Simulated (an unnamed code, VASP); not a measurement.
# KRbBr2 in two plane-wave programs, part 2 of 2

Wanted: the spread between two codes on one cell, functional and k mesh. The cell is invented: As first built, before any earlier steps moved the atoms (in the runner's words): it takes the KRbCl2 structure with some of its atoms replaced by other elements, volume scaled by an estimate. It may not be a known or stable phase. The cell is taken from a series of VASP runs on this material, whose earlier steps may have relaxed, scaled or displaced it; both programs get it as it stands.

VASP 6.6.1 and the unnamed code.

So far. Step 2 (VASP: single point, PBEsol): The run ends at a pressure of 0.00 GPa, with forces up to 0.0094 eV/Å. Step 3 (unnamed code: single point, PBEsol): The run ends at a pressure of -0.02 GPa, with forces up to 0.0085 eV/Å.

### Step 7. VASP: band structure, PBEsol

Level of this step: PBEsol; plane waves and PAW (Rb_sv, Br, K_sv); invented cell (VASP).

The same cell, functional, mesh and smearing now go to VASP, with its own data sets and cutoff.

INCAR

```
SYSTEM = KRbBr2
PREC = Accurate
ENCUT = 400
EDIFF = 1E-06
NELM = 100
ISMEAR = 0
SIGMA = 0.05
LREAL = .FALSE.
ALGO = Normal
GGA = PS
NBANDS = 30
LORBIT = 11
LWAVE = .FALSE.
LCHARG = .FALSE.
KPAR = 2
```

POSCAR

```
KRbBr2
1.0
    2.3665265569      1.3663149057      7.7519669447
   -2.3665265569      1.3663149057      7.7519669447
    0.0000000000     -2.7326298115      7.7519669447
Rb Br K
1 2 1
Direct
    0.5000000000      0.5000000000      0.5000000000
    0.7459465853      0.7459465853      0.7459465853
    0.2540534147      0.2540534147      0.2540534147
    0.0000000000      0.0000000000      0.0000000000
```

KPOINTS

```
Automatic mesh
0
Gamma
6 6 6
0 0 0
```

KPOINTS_OPT

```
Line mode
16
Line-mode
Reciprocal
  0.00000000   0.00000000   0.00000000 GAMMA
  0.50000000   0.00000000   0.00000000 L

  0.50000000   0.00000000   0.00000000 L
  0.50000000   0.18737697  -0.18737697 B1

  0.81262303   0.50000000   0.18737697 B
  0.50000000   0.50000000   0.50000000 Z

  0.50000000   0.50000000   0.50000000 Z
  0.00000000   0.00000000   0.00000000 GAMMA

  0.00000000   0.00000000   0.00000000 GAMMA
  0.34368849   0.00000000  -0.34368849 X

  0.65631151   0.34368849   0.00000000 Q
  0.50000000   0.50000000   0.00000000 F

  0.50000000   0.50000000   0.00000000 F
  0.65631151   0.65631151   0.18737697 P1

  0.65631151   0.65631151   0.18737697 P1
  0.50000000   0.50000000   0.50000000 Z

  0.50000000   0.00000000   0.00000000 L
  0.81262303   0.34368849   0.34368849 P
```

The projector-augmented-wave data sets are Rb_sv, Br and K_sv (PBE family, release 64).

On the command line:

```sh
$ mpirun -np 2 vasp_std
```

Numbers of over 12 decimals in the logs are rounded to 6 here.

Output:

```text
[banner, memory and clock lines left out]
running    2 mpi-ranks, on    1 nodes
[...]
[... a notice as in an earlier step ...]

 LDA part: xc-table for (Slater+PW92), standard interpolation
 POSCAR, INCAR and KPOINTS ok, starting setup
[...]
entering main loop
       N       E                     dE             d eps       ncg     rms          rms(c)
DAV:   1     0.177820353088E+03    0.17782E+03   -0.11413E+04  1920   0.752E+02
DAV:   2     0.699323627086E+00   -0.17712E+03   -0.16770E+03  2420   0.197E+02
DAV:   3    -0.128832352664E+02   -0.13583E+02   -0.13512E+02  2970   0.495E+01
DAV:   4    -0.131711050750E+02   -0.28787E+00   -0.28731E+00  2832   0.638E+00
[...]
DAV:  12    -0.128060945596E+02   -0.10856E-04   -0.10397E-05  2238   0.150E-02    0.345E-03
DAV:  13    -0.128060960790E+02   -0.15194E-05   -0.80116E-07  2252   0.371E-03    0.187E-03
DAV:  14    -0.128060969021E+02   -0.82310E-06   -0.10191E-06  1982   0.406E-03
   1 F= -.12806097E+02 E0= -.12806097E+02  d E =-.460978E-20
 Start KPOINTS_OPT (optional k-point list driver)
k-point batch [1-32\144]
       N       E                     dE             ncg
DAV:   1    -0.475972865672E+04   -0.22366E+05     1920
DAV:   2    -0.102166515245E+05   -0.54569E+04     2426
DAV:   3    -0.106506496649E+05   -0.43400E+03     3072
DAV:   4    -0.106604436491E+05   -0.97940E+01     2832
DAV:   5    -0.106605674595E+05   -0.12381E+00     2746
DAV:   6    -0.106605684970E+05   -0.10375E-02     2752
DAV:   7    -0.106605685259E+05   -0.28966E-04     2808
DAV:   8    -0.106605685262E+05   -0.27386E-06     2006
[...]
k-point batch [129-144\144]
       N       E                     dE             ncg
DAV:   1     0.435978238474E+04   -0.14023E+05      960
DAV:   2     0.164390535684E+04   -0.27159E+04     1178
DAV:   3     0.142643879160E+04   -0.21747E+03     1528
DAV:   4     0.142133778444E+04   -0.51010E+01     1444
DAV:   5     0.142127301606E+04   -0.64768E-01     1418
DAV:   6     0.142127252953E+04   -0.48653E-03     1420
DAV:   7     0.142127251872E+04   -0.10811E-04     1394
DAV:   8     0.142127251863E+04   -0.90428E-07     1036
```

Parts of OUTCAR (step 7):

```text
  Total        0.0013389      0.0013389     -0.0087416      0.0000000      0.0000000      0.0000000
  in kB        0.0142636      0.0142636     -0.0931272      0.0000000      0.0000000      0.0000000
  external PRESSURE =      -0.0215333 kB  Pullay stress =       0.0000000 kB

 POSITION                                       TOTAL-FORCE (eV/Angst)
 -----------------------------------------------------------------------------------
      0.00000     -0.00000     11.62795         0.000000      0.000000     -0.000000
      0.00000     -0.00000     17.34766         0.000000     -0.000000      0.009465
      0.00000     -0.00000      5.90824         0.000000      0.000000     -0.009465
      0.00000      0.00000      0.00000         0.000000      0.000000     -0.000000
 -----------------------------------------------------------------------------------
    total drift:                                0.000000      0.000000      0.000000

  FREE ENERGIE OF THE ION-ELECTRON SYSTEM (eV)
  ---------------------------------------------------
  free  energy   TOTEN  =       -12.8060969021 eV

  energy  without entropy=      -12.8060969021  energy(sigma->0) =      -12.80609690

[... 1 part as in an earlier step ...]

[... 2 further parts left out ...]
[key lines of the parts left out:]
E-fermi :  -1.4655
```

Spin-orbit coupling is off here; it would split degenerate levels, and it lifts a valence top of Br p states by about 0.1 eV.

### Step 8. Side by side

Both answers:

```tsv
quantity	unnamed code	VASP	difference
pressure (GPa)	-0.02	0.00	-0.02
gap over the path points (eV)	4.258	4.255	+0.003
```

Levels at points of the path, from each program's valence-band top (eV; 4 filled, then empty):

```tsv
k (reciprocal lattice)	unnamed code	VASP
0.000 0.000 0.000	-0.37 -0.01 -0.01 0.00 4.26 6.57 7.18	-0.37 -0.01 -0.01 0.00 4.26 6.56 7.17
0.133 0.000 0.000	-0.36 -0.24 -0.05 -0.05 4.66 6.68 7.10	-0.37 -0.24 -0.05 -0.05 4.66 6.68 7.09
0.300 0.000 0.000	-0.49 -0.36 -0.21 -0.16 5.78 6.50 6.95	-0.49 -0.36 -0.21 -0.17 5.78 6.50 6.95
0.467 0.000 0.000	-0.50 -0.35 -0.33 -0.25 6.25 6.60 7.10	-0.51 -0.36 -0.33 -0.25 6.25 6.60 7.09
0.500 0.037 -0.037	-0.49 -0.37 -0.33 -0.27 6.33 6.68 7.21	-0.49 -0.37 -0.33 -0.27 6.32 6.67 7.21
0.500 0.100 -0.100	-0.45 -0.44 -0.38 -0.33 6.78 7.04 7.20	-0.45 -0.44 -0.38 -0.33 6.77 7.04 7.19
0.500 0.162 -0.162	-0.53 -0.47 -0.38 -0.31 6.81 6.90 7.47	-0.53 -0.47 -0.38 -0.32 6.81 6.89 7.47
0.771 0.500 0.229	-0.54 -0.43 -0.30 -0.28 6.46 6.53 7.54	-0.54 -0.43 -0.30 -0.28 6.46 6.53 7.54
0.667 0.500 0.333	-0.33 -0.29 -0.23 -0.20 6.22 6.43 6.49	-0.33 -0.29 -0.23 -0.20 6.21 6.43 6.48
0.563 0.500 0.437	-0.23 -0.23 -0.17 -0.17 5.62 5.75 6.75	-0.23 -0.23 -0.18 -0.17 5.61 5.75 6.75
```

Among the levels compared at these points, filled levels agree within 2 meV and empty ones within 6 meV. The unnamed code's pressure holds a Pulay correction of 0.01 GPa; VASP's holds none.

### Step 9. Summary of results

```yaml
difference_in_gap_on_the_k_mesh_single_point_pbesol: 0.0028 eV
difference_in_gap_over_the_path_points_band_structure_pbesol: 0.0028 eV
```

What this shows: The difference in gap over the path points is 0.0028 eV (band structure, PBEsol), within the 0.08 eV picked in this series as the mark of a large difference. For single point, PBEsol, no further run moves any of the tabulated differences by more than a quarter of its size. How closely two codes agree says nothing of how well the functional describes the real material.

[Lines on the potential files, build, host, timing and source positions are cut from VASP's logs without a mark.]

[Logs are printed without paths, hosts, clocks, repeated set-up lines and the standing remarks that a program may print on its own settings, such as how far it seeks lower states.]

[Hosts, paths, dates, database ids (printed as entryN), source tags and the programs' standing remarks are cut or masked in the printed files.]
